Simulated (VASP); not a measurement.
# LiGa3 in VASP: reference runs

Aim: a first look at LiGa3 with PBE, on the cell as given.

Everything below comes from runs of VASP 6.6.1. Logs are shortened: lines on timing, memory, paths and dates and some standing lists are left out, and cuts for length are marked.

**1. The cell of the first run**

The cell holds a slab with vacuum, 12 atoms: a = 4.072 Å, b = 4.072 Å, c = 25.179 Å, α = 90.00°, β = 90.00°, γ = 90.00°.

**2. Single point, PBE (the (1 0 0) slab of LiGa3, cut from the database cell, not relaxed)**

File INCAR:

```
PREC = Accurate
ENCUT = 520
EDIFF = 1E-7
ISMEAR = -1
SIGMA = 0.05
LREAL = False
LASPH = True
NELM = 80
ALGO = Normal
ISIF = 2
LWAVE = False
LCHARG = True
LDIPOL = True
IDIPOL = 3
DIPOL = 0.5 0.5 0.500
GGA = PE
LELF = True
LVHAR = True
LVACPOTAV = True
NBANDS = 75
```

File KPOINTS:

```
regular mesh
0
Gamma
  7 7 1
```

File POSCAR:

```
LiGa3
1.0
    4.0715480000      0.0000000000      0.0000000000
    0.0000000000      4.0715480000      0.0000000000
    0.0000000000      0.0000000000     25.1788700000
Ga Li
9 3
Direct
    0.0000000000      0.5000000000      0.2978688083
    0.5000000000      0.0000000000      0.2978688083
    0.5000000000      0.5000000000      0.3787212850
    0.0000000000      0.5000000000      0.4595737617
    0.5000000000      0.0000000000      0.4595737617
    0.5000000000      0.5000000000      0.5404262383
    0.0000000000      0.5000000000      0.6212787150
    0.5000000000      0.0000000000      0.6212787150
    0.5000000000      0.5000000000      0.7021311917
    0.0000000000      0.0000000000      0.3787212850
    0.0000000000      0.0000000000      0.5404262383
    0.0000000000      0.0000000000      0.7021311917
```

Potentials or basis: VASP PAW PBE potentials, release 64 (Ga_d, Li_sv).

The run is started by

```bash
$ cat potpaw_PBE.64/Ga_d/POTCAR potpaw_PBE.64/Li_sv/POTCAR > POTCAR
$ mpirun -np 1 vasp_std > vasp.out
```

OUTCAR:

```text
PREC = Accurate
   ENCUT = 520
   EDIFF = 1E-7
   ISMEAR = -1
   LREAL = False
   LASPH = True
   NELM = 80
   ISIF = 2
   GGA = PE

 ion  position               nearest neighbor table
   1  0.000  0.500  0.298-   2 2.88   2 2.88   2 2.88   2 2.88   3 2.88   3 2.88
   2  0.500  0.000  0.298-   1 2.88   1 2.88   1 2.88   1 2.88   3 2.88   3 2.88
   3  0.500  0.500  0.379-   1 2.88   2 2.88   2 2.88   1 2.88   4 2.88   5 2.88   5 2.88   4 2.88

   4  0.000  0.500  0.460-   6 2.88   6 2.88   5 2.88   5 2.88   5 2.88   5 2.88   3 2.88   3 2.88

   5  0.500  0.000  0.460-   6 2.88   6 2.88   4 2.88   4 2.88   4 2.88   4 2.88   3 2.88   3 2.88

   6  0.500  0.500  0.540-   4 2.88   5 2.88   5 2.88   4 2.88   7 2.88   8 2.88   8 2.88   7 2.88

   7  0.000  0.500  0.621-   8 2.88   8 2.88   8 2.88   8 2.88   9 2.88   9 2.88   6 2.88   6 2.88

   8  0.500  0.000  0.621-   7 2.88   7 2.88   7 2.88   7 2.88   9 2.88   9 2.88   6 2.88   6 2.88

   9  0.500  0.500  0.702-   7 2.88   8 2.88   8 2.88   7 2.88
  10  0.000  0.000  0.379-
  11  0.000  0.000  0.540-
  12  0.000  0.000  0.702-

  LATTYP: Found a simple tetragonal cell.
 ALAT       =     4.0715480000
 C/A-ratio  =     6.1841024593

  Lattice vectors:

 A1 = (   4.0715480000,   0.0000000000,   0.0000000000)
 A2 = (   0.0000000000,   4.0715480000,   0.0000000000)
 A3 = (   0.0000000000,   0.0000000000,  25.1788700000)

Analysis of symmetry for initial positions (statically):
=====================================================================
 Subroutine PRICEL returns:
 Original cell was already a primitive cell.

 Routine SETGRP: Setting up the symmetry group for a
 simple tetragonal supercell.

 Subroutine GETGRP returns: Found  8 space group operations
 (whereof  8 operations were pure point group operations)
 out of a pool of 16 trial point group operations.

The static configuration has the point symmetry C_4v.

Analysis of symmetry for dynamics (positions and initial velocities):
=====================================================================
 Subroutine PRICEL returns:
 Original cell was already a primitive cell.

 Routine SETGRP: Setting up the symmetry group for a
 simple tetragonal supercell.

 Subroutine GETGRP returns: Found  8 space group operations
 (whereof  8 operations were pure point group operations)
 out of a pool of 16 trial point group operations.

The dynamic configuration has the point symmetry C_4v.

 Subroutine INISYM returns: Found  8 space group operations
 (whereof  8 operations are pure point group operations),
 and found     1 'primitive' translations

----------------------------------------------------------------------------------------

                                     Primitive cell

  volume of cell :     417.4028

  direct lattice vectors                    reciprocal lattice vectors
     4.071548000  0.000000000  0.000000000     0.245606831  0.000000000  0.000000000
     0.000000000  4.071548000  0.000000000     0.000000000  0.245606831  0.000000000
     0.000000000  0.000000000 25.178870000     0.000000000  0.000000000  0.039715841

  length of vectors
     4.071548000  4.071548000 25.178870000     0.245606831  0.245606831  0.039715841

  position of ions in fractional coordinates (direct lattice)
     0.000000000  0.500000000  0.297868808
     0.500000000  0.000000000  0.297868808
     0.500000000  0.500000000  0.378721285
     0.000000000  0.500000000  0.459573762
     0.500000000  0.000000000  0.459573762
     0.500000000  0.500000000  0.540426238
     0.000000000  0.500000000  0.621278715
     0.500000000  0.000000000  0.621278715
     0.500000000  0.500000000  0.702131192
     0.000000000  0.000000000  0.378721285
     0.000000000  0.000000000  0.540426238
     0.000000000  0.000000000  0.702131192

  ion indices of the primitive-cell ions
   primitive index   ion index
                 1           1
                 2           2
                 3           3
                 4           4
                 5           5
                 6           6
                 7           7
                 8           8
                 9           9
                10          10
                11          11
                12          12

----------------------------------------------------------------------------------------

 KPOINTS: regular mesh

Automatic generation of k-mesh.
 Grid dimensions read from file:
 generate k-points for:    7    7    1

 Generating k-lattice:

  Cartesian coordinates                     Fractional coordinates (reciprocal lattice)
     0.035086690  0.000000000  0.000000000     0.142857143  0.000000000  0.000000000
     0.000000000  0.035086690  0.000000000     0.000000000  0.142857143  0.000000000
     0.000000000  0.000000000  0.039715841     0.000000000  0.000000000  1.000000000

  Length of vectors
     0.035086690  0.035086690  0.039715841

  Shift w.r.t. Gamma in fractional coordinates (k-lattice)
     0.000000000  0.000000000  0.000000000

 Subroutine IBZKPT returns following result:
 ===========================================

 Found     10 irreducible k-points:

 Following reciprocal coordinates:
            Coordinates               Weight
  0.000000  0.000000  0.000000      1.000000
  0.142857  0.000000  0.000000      4.000000
  0.285714  0.000000  0.000000      4.000000
  0.428571  0.000000  0.000000      4.000000
  0.142857  0.142857  0.000000      4.000000
  0.285714  0.142857  0.000000      8.000000
  0.428571  0.142857  0.000000      8.000000
  0.285714  0.285714  0.000000      4.000000
  0.428571  0.285714  0.000000      8.000000
  0.428571  0.428571  0.000000      4.000000
   k-points           NKPTS =     10   k-points in BZ     NKDIM =     10   number of bands    NBANDS=     75
   number of dos      NEDOS =    301   number of ions     NIONS =     12
   total plane-waves  NPLWV = 172800
   dimension x,y,z NGX =    30 NGY =   30 NGZ =  192
   dimension x,y,z NGXF=    60 NGYF=   60 NGZF=  384
   ions per type =               9   3
   NGX,Y,Z   is equivalent  to a cutoff of  12.25, 12.25, 12.68 a.u.
   NGXF,Y,Z  is equivalent  to a cutoff of  24.50, 24.50, 25.35 a.u.
 SYSTEM =  unknown system
   PREC   = accura    normal or accurate (medium, high low for compatibility)
   ISTART =      0    job   : 0-new  1-cont  2-samecut
   ICHARG =      2    charge: 1-file 2-atom 10-const
   ISPIN  =      1    spin polarized calculation?
   LNONCOLLINEAR =      F non collinear calculations
   LSORBIT =      F    spin-orbit coupling
   LASPH  =      T    aspherical Exc in radial PAW
   ENCUT  =  520.0 eV  38.22 Ry    6.18 a.u.   7.57  7.57 46.82*2*pi/ulx,y,z
   NELM   =     80;   NELMIN=  2; NELMDL= -5     # of ELM steps
   EDIFF  = 0.1E-06   stopping-criterion for ELM
   LREAL  =      F    real-space projection
   EDIFFG = 0.1E-05   stopping-criterion for IOM
   NSW    =      0    number of steps for IOM
   IBRION =     -1    ionic relax: 0-MD 1-quasi-New 2-CG
   NFREE  =      0    steps in history (QN), initial steepest desc. (CG)
   ISIF   =      2    stress and relaxation
   ISYM   =      2    0-nonsym 1-usesym 2-fastsym
   POTIM  = 0.5000    time-step for ionic-motion
   TEBEG  =    0.0;   TEEND  =   0.0 temperature during run
   PSTRESS=    0.0 pullay stress
   NELECT =     126.0000    total number of electrons
   NUPDOWN=      -1.0000    fix difference up-down
   EMIN   =  10.00;   EMAX   =-10.00  energy-range for DOS
   EFERMI =   0.00;   METHOD = LEGACY
   ISMEAR =    -1;   SIGMA  =   0.05  broadening in eV -4-tet -1-fermi 0-gaus
   EFERMI_NEDOS =   21; number of points for ismear=-14 and -15
   IALGO  =     38    algorithm
   IMIX   =      4    mixing-type and parameters
     AMIX     =   0.40;   BMIX     =  1.00
     AMIX_MAG =   1.60;   BMIX_MAG =  1.00
  volume/ion in A,a.u.               =      34.78       234.73
  Fermi-wavevector in a.u.,A,eV,Ry     =   1.098196  2.075290 16.409098  1.206035
  Thomas-Fermi vector in A             =   2.234569
   LORBIT       =      0    0 simple, 1 ext, 2 COOP (PROOUT), +10 PAW based schemes
   GGA     = PE    functional components
   LHFCALC =     F    Hartree Fock is set to
   AEXX    =    0.0000 exact exchange contribution
   IVDW    =     0    specifies the selected vdW correction
   LEPSILON=     F    determine dielectric tensor
   LRPA    =     F    only Hartree local field effects (RPA)
 non-spin polarized calculation
  energy-cutoff  :      520.00
  volume of cell :      417.40
 maximum number of plane-waves:     11285
 NGX is ok and might be reduce to    30
   NGX = 15   NGY = 15   NGZ = 93

 dipolmoment           0.000000      0.000000      0.036392 electrons x Angstroem

 number of electron     126.0000260 magnetization

 dipolmoment           0.000000      0.000000     -0.050546 electrons x Angstroem

 Free energy of the ion-electron system (eV)
  ---------------------------------------------------
  ext. energy  EPLUGINS =         0.00000000
  ---------------------------------------------------
  free energy    TOTEN  =       -32.90438677 eV

  energy without entropy =      -32.85923337  energy(sigma->0) =      -32.88181007

 E-fermi :   0.4264     XC(G=0):  -5.8528

 val. band max:        0.4020315494   @ k =   0.1429   0.1429   0.0000
 cond. band min:       0.4684037823   @ k =   0.2857   0.1429   0.0000
 fundamental gap:      0.0663722329
 Fermi energy:         0.4263856424

 k-point     1 :       0.0000    0.0000    0.0000
  band No.  band energies     occupation
      1     -46.4141      2.00000
      2     -45.9110      2.00000
      3     -45.8375      2.00000
      4     -14.5742      2.00000
      5     -14.5611      2.00000
      6     -14.5611      2.00000
[... 67 lines left out ...]
     74       4.0495      0.00000
     75       4.3959      0.00000
[... 700 lines left out ...]
     74       4.1853      0.00000
     75       5.0253      0.00000

------------------------ aborting loop because EDIFF is reached ----------------------------------------

  FORCE on cell =-STRESS in cart. coord.  units (eV):
  Direction    XX          YY          ZZ          XY          YZ          ZX
  --------------------------------------------------------------------------------------
  -------------------------------------------------------------------------------------
  Total       -2.0158150     -2.0158150      0.1504281      0.0000000     -0.0000000      0.0000000
  in kB       -7.7375933     -7.7375933      0.5774099      0.0000000     -0.0000000      0.0000000
  external PRESSURE =      -4.9659256 kB  Pullay stress =       0.0000000 kB

 VOLUME and BASIS-vectors are now :
 -----------------------------------------------------------------------------
  energy-cutoff  :      520.00
  volume of cell :      417.40
      direct lattice vectors                 reciprocal lattice vectors
     4.071548000  0.000000000  0.000000000     0.245606831  0.000000000  0.000000000
     0.000000000  4.071548000  0.000000000     0.000000000  0.245606831  0.000000000
     0.000000000  0.000000000 25.178870000     0.000000000  0.000000000  0.039715841

 POSITION                                       TOTAL-FORCE (eV/Angst)
 -----------------------------------------------------------------------------------
      0.00000      2.03577      7.50000        -0.000000      0.000000     -0.041192
      2.03577      0.00000      7.50000         0.000000     -0.000000     -0.041192
      2.03577      2.03577      9.53577         0.000000      0.000000      0.041576
      0.00000      2.03577     11.57155         0.000000     -0.000000     -0.149770
      2.03577      0.00000     11.57155         0.000000      0.000000     -0.149770
      2.03577      2.03577     13.60732         0.000000     -0.000000      0.184652
      0.00000      2.03577     15.64310         0.000000      0.000000      0.083804
      2.03577      0.00000     15.64310         0.000000      0.000000      0.083804
      2.03577      2.03577     17.67887         0.000000      0.000000     -0.156591
      0.00000      0.00000      9.53577         0.000000      0.000000      0.128674
      0.00000      0.00000     13.60732         0.000000      0.000000      0.005470
      0.00000      0.00000     17.67887        -0.000000      0.000000      0.010536
 -----------------------------------------------------------------------------------
    total drift:                                0.000000      0.000000      0.000282

  FREE ENERGIE OF THE ION-ELECTRON SYSTEM (eV)
  ---------------------------------------------------
  free  energy   TOTEN  =       -32.9043867697 eV

  energy  without entropy=      -32.8592333706  energy(sigma->0) =      -32.88181007

 vacuum level on the upper side and lower side of the slab         4.203         4.754
```

Run time: 8.4 min. Hardware: 1 thread of Intel Xeon Platinum 8488C (Sapphire Rapids), shared host; peak memory 0.52 GiB.

What came out:

* Free energy: -32.9044 eV
* Largest force: 0.185 eV/Å
* Band gap on the k mesh: none (metal or under the smearing width)
* Work function of the upper face: 3.78 eV
* Work function of the lower face: 4.33 eV

Forces on the atoms (eV/Å):
```
Ga   0.000  0.000 -0.041
Ga   0.000  0.000 -0.041
Ga   0.000  0.000  0.042
Ga   0.000  0.000 -0.150
Ga   0.000  0.000 -0.150
Ga   0.000  0.000  0.185
Ga   0.000  0.000  0.084
Ga   0.000  0.000  0.084
Ga   0.000  0.000 -0.157
Li   0.000  0.000  0.129
Li   0.000  0.000  0.005
Li   0.000  0.000  0.011
```

Caveat: the cutoff is under 1.25 times the usual one of these potentials, so pressure, stress and relaxed cells hold a basis-set (Pulay) error.
